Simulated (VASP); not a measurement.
# Rb2MnF4 (I4/mmm) in VASP: single point with PBEsol

Aim: the single point of Rb2MnF4 with PBEsol.

Everything below comes from runs of VASP 6.6.1. Logs are shortened: lines on timing, memory, paths and dates and some standing lists are left out, and cuts for length are marked.

### Step 1. The cell of the first run

Symmetry: I4/mmm, No. 139, tetragonal system. The conventional cell has a = 4.227 Å, b = 4.227 Å, c = 13.799 Å, α = 90.00°, β = 90.00°, γ = 90.00°. Rb (site symmetry 4mm) has 9 F at 2.77 to 2.99 Å and 4 Mn at 3.61 Å within 3.7 Å. Mn (site symmetry 4/mmm) has 6 F at 2.11 Å within 2.8 Å. Within 2.8 Å of F (site symmetry mmm) lie 2 Mn at 2.11 Å. Within 2.8 Å of F (site symmetry 4mm) lie 1 Mn at 2.11 Å and 1 Rb at 2.77 Å.

### Step 2. Single point, PBEsol, collinear spin, ferromagnetic start

The input, INCAR:

```
PREC = Accurate ; ENCUT = 520
EDIFF = 1E-7 ; ISMEAR = -1
SIGMA = 0.05 ; LREAL = F
LASPH = T ; NELM = 150
ALGO = Normal ; ISIF = 2
LWAVE = F ; LCHARG = F
ISPIN = 2 ; MAGMOM = 0 0 4 0 0 0 0
LORBIT = 11 ; LMAXMIX = 4
GGA = PS ; NBANDS = 42
KPAR = 4
```

The input, KPOINTS:

```
Automatic mesh
0
Gamma
  9 9 9
```

The input, POSCAR:

```
Rb2MnF4
1.0
   -2.1134921500      2.1134921500      6.8996736600
    2.1134921500     -2.1134921500      6.8996736600
    2.1134921500      2.1134921500     -6.8996736600
Rb Mn F
2 1 4
Direct
    0.6463107900      0.6463107900      0.0000000000
    0.3536892100      0.3536892100      0.0000000000
    0.0000000000      0.0000000000      0.0000000000
    0.0000000000      0.5000000000      0.5000000000
    0.5000000000      0.0000000000      0.5000000000
    0.8472533100      0.8472533100      0.0000000000
    0.1527466900      0.1527466900      0.0000000000
```

Potentials or basis: VASP PAW PBE potentials, release 64 (Rb_sv, Mn_pv, F).

Launch:

```
> cat potpaw_PBE.64/Rb_sv/POTCAR potpaw_PBE.64/Mn_pv/POTCAR potpaw_PBE.64/F/POTCAR > POTCAR
> mpirun -np 4 vasp_std > vasp.out
```

OUTCAR:

```text
PREC = Accurate
   ENCUT = 520
   EDIFF = 1E-7
   ISMEAR = -1
   LREAL = F
   LASPH = T
   NELM = 150
   ISIF = 2
   ISPIN = 2
   LORBIT = 11
   GGA = PS

 ion  position               nearest neighbor table
   1  0.646  0.646  0.000-   6 2.77   5 2.92   4 2.92   5 2.92   4 2.92   7 2.99   7 2.99   7 2.99
                             7 2.99   3 3.61   3 3.61   3 3.61   3 3.61   2 4.04   2 4.14   2 4.14
   2  0.354  0.354  0.000-   7 2.77   5 2.92   4 2.92   4 2.92   5 2.92   6 2.99   6 2.99   6 2.99
                             6 2.99   3 3.61   3 3.61   3 3.61   3 3.61   1 4.04   1 4.14   1 4.14
   3  0.000  0.000  0.000-   6 2.11   7 2.11   4 2.11   5 2.11   4 2.11   5 2.11   1 3.61   2 3.61
                             1 3.61   2 3.61   1 3.61   2 3.61   1 3.61   2 3.61
   4  0.000  0.500  0.500-   3 2.11   3 2.11   1 2.92   2 2.92   2 2.92   1 2.92
   5  0.500  0.000  0.500-   3 2.11   3 2.11   2 2.92   1 2.92   2 2.92   1 2.92
   6  0.847  0.847  0.000-   3 2.11   1 2.77   2 2.99   2 2.99   2 2.99   2 2.99
   7  0.153  0.153  0.000-   3 2.11   2 2.77   1 2.99   1 2.99   1 2.99   1 2.99

  LATTYP: Found a body centered tetragonal cell.
 ALAT       =     4.2269843000
 C/A-ratio  =     3.2645844746

  Lattice vectors:

 A1 = (  -2.1134921500,   2.1134921500,   6.8996736600)
 A2 = (   2.1134921500,  -2.1134921500,   6.8996736600)
 A3 = (   2.1134921500,   2.1134921500,  -6.8996736600)

Analysis of symmetry for initial positions (statically):
=====================================================================
 Subroutine PRICEL returns:
 Original cell was already a primitive cell.

 Routine SETGRP: Setting up the symmetry group for a
 body centered tetragonal supercell.

 Subroutine GETGRP returns: Found 16 space group operations
 (whereof 16 operations were pure point group operations)
 out of a pool of 16 trial point group operations.

The static configuration has the point symmetry D_4h.

Analysis of symmetry for dynamics (positions and initial velocities):
=====================================================================
 Subroutine PRICEL returns:
 Original cell was already a primitive cell.

 Routine SETGRP: Setting up the symmetry group for a
 body centered tetragonal supercell.

 Subroutine GETGRP returns: Found 16 space group operations
 (whereof 16 operations were pure point group operations)
 out of a pool of 16 trial point group operations.

The dynamic configuration has the point symmetry D_4h.

Analysis of structural, dynamic, and magnetic symmetry:
=====================================================================
 Subroutine PRICEL returns:
 Original cell was already a primitive cell.

 Routine SETGRP: Setting up the symmetry group for a
 body centered tetragonal supercell.

 Subroutine GETGRP returns: Found 16 space group operations
 (whereof 16 operations were pure point group operations)
 out of a pool of 16 trial point group operations.

The overall configuration has the point symmetry D_4h.

 Subroutine INISYM returns: Found 16 space group operations
 (whereof 16 operations are pure point group operations),
 and found     1 'primitive' translations

----------------------------------------------------------------------------------------

                                     Primitive cell

  volume of cell :     123.2792

  direct lattice vectors                    reciprocal lattice vectors
    -2.113492150  2.113492150  6.899673660     0.000000000  0.236575281  0.072467195
     2.113492150 -2.113492150  6.899673660     0.236575281  0.000000000  0.072467195
     2.113492150  2.113492150 -6.899673660     0.236575281  0.236575281  0.000000000

  length of vectors
     7.519254933  7.519254933  7.519254933     0.247425460  0.247425460  0.334567971

  position of ions in fractional coordinates (direct lattice)
     0.646310790  0.646310790  0.000000000
     0.353689210  0.353689210  0.000000000
     0.000000000  0.000000000  0.000000000
     0.000000000  0.500000000  0.500000000
     0.500000000  0.000000000  0.500000000
     0.847253310  0.847253310  0.000000000
     0.152746690  0.152746690  0.000000000

  ion indices of the primitive-cell ions
   primitive index   ion index
                 1           1
                 2           2
                 3           3
                 4           4
                 5           5
                 6           6
                 7           7

----------------------------------------------------------------------------------------

 KPOINTS: Automatic mesh

Automatic generation of k-mesh.
 Grid dimensions read from file:
[... 55 lines left out ...]
 SYSTEM =  unknown system
   PREC   = accura    normal or accurate (medium, high low for compatibility)
   ISTART =      0    job   : 0-new  1-cont  2-samecut
   ICHARG =      2    charge: 1-file 2-atom 10-const
   ISPIN  =      2    spin polarized calculation?
   LNONCOLLINEAR =      F non collinear calculations
   LSORBIT =      F    spin-orbit coupling
   LASPH  =      T    aspherical Exc in radial PAW
   ENCUT  =  520.0 eV  38.22 Ry    6.18 a.u.  13.98 13.98 13.98*2*pi/ulx,y,z
   NELM   =    150;   NELMIN=  2; NELMDL= -5     # of ELM steps
   EDIFF  = 0.1E-06   stopping-criterion for ELM
   LREAL  =      F    real-space projection
   EDIFFG = 0.1E-05   stopping-criterion for IOM
   NSW    =      0    number of steps for IOM
   IBRION =     -1    ionic relax: 0-MD 1-quasi-New 2-CG
   NFREE  =      0    steps in history (QN), initial steepest desc. (CG)
   ISIF   =      2    stress and relaxation
   ISYM   =      2    0-nonsym 1-usesym 2-fastsym
   POTIM  = 0.5000    time-step for ionic-motion
   TEBEG  =    0.0;   TEEND  =   0.0 temperature during run
   PSTRESS=    0.0 pullay stress
   NELECT =      59.0000    total number of electrons
   NUPDOWN=      -1.0000    fix difference up-down
   EMIN   =  10.00;   EMAX   =-10.00  energy-range for DOS
   EFERMI =   0.00;   METHOD = LEGACY
   ISMEAR =    -1;   SIGMA  =   0.05  broadening in eV -4-tet -1-fermi 0-gaus
   EFERMI_NEDOS =   21; number of points for ismear=-14 and -15
   IALGO  =     38    algorithm
   IMIX   =      4    mixing-type and parameters
     AMIX     =   0.40;   BMIX     =  1.00
     AMIX_MAG =   1.60;   BMIX_MAG =  1.00
  volume/ion in A,a.u.               =      17.61       118.85
  Fermi-wavevector in a.u.,A,eV,Ry     =   1.280547  2.419883 22.310846  1.639801
  Thomas-Fermi vector in A             =   2.412969
   LORBIT       =     11    0 simple, 1 ext, 2 COOP (PROOUT), +10 PAW based schemes
   GGA     = PS    functional components
   LHFCALC =     F    Hartree Fock is set to
   AEXX    =    0.0000 exact exchange contribution
   IVDW    =     0    specifies the selected vdW correction
   LEPSILON=     F    determine dielectric tensor
   LRPA    =     F    only Hartree local field effects (RPA)
 spin polarized calculation
  energy-cutoff  :      520.00
  volume of cell :      123.28
 maximum number of plane-waves:      3339
   NGX = 27   NGY = 27   NGZ = 27

 number of electron      58.9999985 magnetization       4.9999867

 Free energy of the ion-electron system (eV)
  ---------------------------------------------------
  ext. energy  EPLUGINS =         0.00000000
  ---------------------------------------------------
  free energy    TOTEN  =       -37.55641290 eV

  energy without entropy =      -37.55641289  energy(sigma->0) =      -37.55641290

 E-fermi :   3.1567     XC(G=0):  -9.1659

 val. band max:        2.3613434970   @ k =  -0.4444   0.4444   0.0000
 cond. band min:       3.8116857003   @ k =   0.0000   0.0000   0.0000
 fundamental gap:      1.4503422033
 Fermi energy:         3.1566676391

 spin component 1

 k-point     1 :       0.0000    0.0000    0.0000
  band No.  band energies     occupation
      1     -47.6282      1.00000
      2     -47.6282      1.00000
      3     -47.5631      1.00000
      4     -24.6995      1.00000
      5     -24.6010      1.00000
      6     -21.9009      1.00000
[... 1045 lines left out ...]
     40      11.0422      0.00000
     41      11.3238      0.00000

 [... further k-points ...]

 spin component 2

 k-point     1 :       0.0000    0.0000    0.0000
  band No.  band energies     occupation
      1     -42.7591      1.00000
      2     -42.7591      1.00000
      3     -42.7014      1.00000
      4     -24.6960      1.00000
      5     -24.5998      1.00000
      6     -21.7465      1.00000
[... 1045 lines left out ...]
     40      11.3309      0.00000
     41      11.4624      0.00000

 [... further k-points ...]

 [bands above 41 left out]

------------------------ aborting loop because EDIFF is reached ----------------------------------------

  FORCE on cell =-STRESS in cart. coord.  units (eV):
  Direction    XX          YY          ZZ          XY          YZ          ZX
  --------------------------------------------------------------------------------------
  -------------------------------------------------------------------------------------
  Total       -0.2136226     -0.2136226     -0.4166330      0.0000000      0.0000000      0.0000000
  in kB       -2.7763101     -2.7763101     -5.4146999      0.0000000      0.0000000      0.0000000
  external PRESSURE =      -3.6557734 kB  Pullay stress =       0.0000000 kB

 VOLUME and BASIS-vectors are now :
 -----------------------------------------------------------------------------
  energy-cutoff  :      520.00
  volume of cell :      123.28
      direct lattice vectors                 reciprocal lattice vectors
    -2.113492150  2.113492150  6.899673660     0.000000000  0.236575281  0.072467195
     2.113492150 -2.113492150  6.899673660     0.236575281  0.000000000  0.072467195
     2.113492150  2.113492150 -6.899673660     0.236575281  0.236575281  0.000000000

 POSITION                                       TOTAL-FORCE (eV/Angst)
 -----------------------------------------------------------------------------------
      0.00000      0.00000      8.91867        -0.000000     -0.000000     -0.019469
      0.00000      0.00000      4.88068        -0.000000     -0.000000      0.019469
      0.00000      0.00000      0.00000         0.000000      0.000000     -0.000000
      2.11349      0.00000      0.00000         0.000000      0.000000      0.000000
      0.00000      2.11349      0.00000         0.000000      0.000000     -0.000000
      0.00000      0.00000     11.69154         0.000000      0.000000      0.041095
      0.00000      0.00000      2.10780        -0.000000     -0.000000     -0.041095
 -----------------------------------------------------------------------------------
    total drift:                                0.000000      0.000000      0.000000

  FREE ENERGIE OF THE ION-ELECTRON SYSTEM (eV)
  ---------------------------------------------------
  free  energy   TOTEN  =       -37.5564129008 eV

  energy  without entropy=      -37.5564128900  energy(sigma->0) =      -37.55641290

 total charge

# of ion       s       p       d       tot
------------------------------------------
    1        1.936   5.357   0.025   7.317
    2        1.936   5.357   0.025   7.317
    3        0.179   6.165   4.967  11.310
    4        1.732   4.350   0.000   6.081
    5        1.732   4.350   0.000   6.081
    6        1.730   4.332   0.000   6.063
    7        1.730   4.332   0.000   6.063
--------------------------------------------------
tot         10.974  34.243   5.016  50.233

 magnetization (x)

# of ion       s       p       d       tot
------------------------------------------
    1        0.000   0.001   0.001   0.001
    2        0.000   0.001   0.001   0.001
    3        0.025   0.024   4.500   4.549
    4        0.006   0.057   0.000   0.064
    5        0.006   0.057   0.000   0.064
    6        0.003   0.036   0.000   0.039
    7        0.003   0.036   0.000   0.039
--------------------------------------------------
tot          0.043   0.211   4.502   4.756
```

Run time: 12 min. Hardware: 4 MPI ranks of Intel Xeon Platinum 8259CL at 2.50GHz (Skylake/Cascade Lake), shared host; peak memory 0.98 GiB.

Results:

```yaml
Free_energy: -37.5564 eV
Pressure: -0.4 GPa
Largest_force: 0.041 eV/Å
Band_gap_on_the_k_mesh: 1.45 eV (least direct gap 2.28 eV)
Net_moment: 5.00 μB per cell
Site_moments: Rb +0.00; Mn +4.55; F +0.06, +0.04 (each value once) μB
Valence_electrons_inside_the_program's_atomic_spheres: Rb 7.32; Mn 11.31; F 6.08, 6.06 (each value once)
```

Forces on the atoms (eV/Å):
```
Rb   0.000  0.000 -0.019
Rb   0.000  0.000  0.019
Mn   0.000  0.000  0.000
F    0.000  0.000  0.000
F    0.000  0.000  0.000
F    0.000  0.000  0.041
F    0.000  0.000 -0.041
```

Caveat: the PAW data sets were made with another functional, which shifts forces and pressure a little; a cell with one magnetic atom can't hold antiferromagnetic order, which such compounds often take.
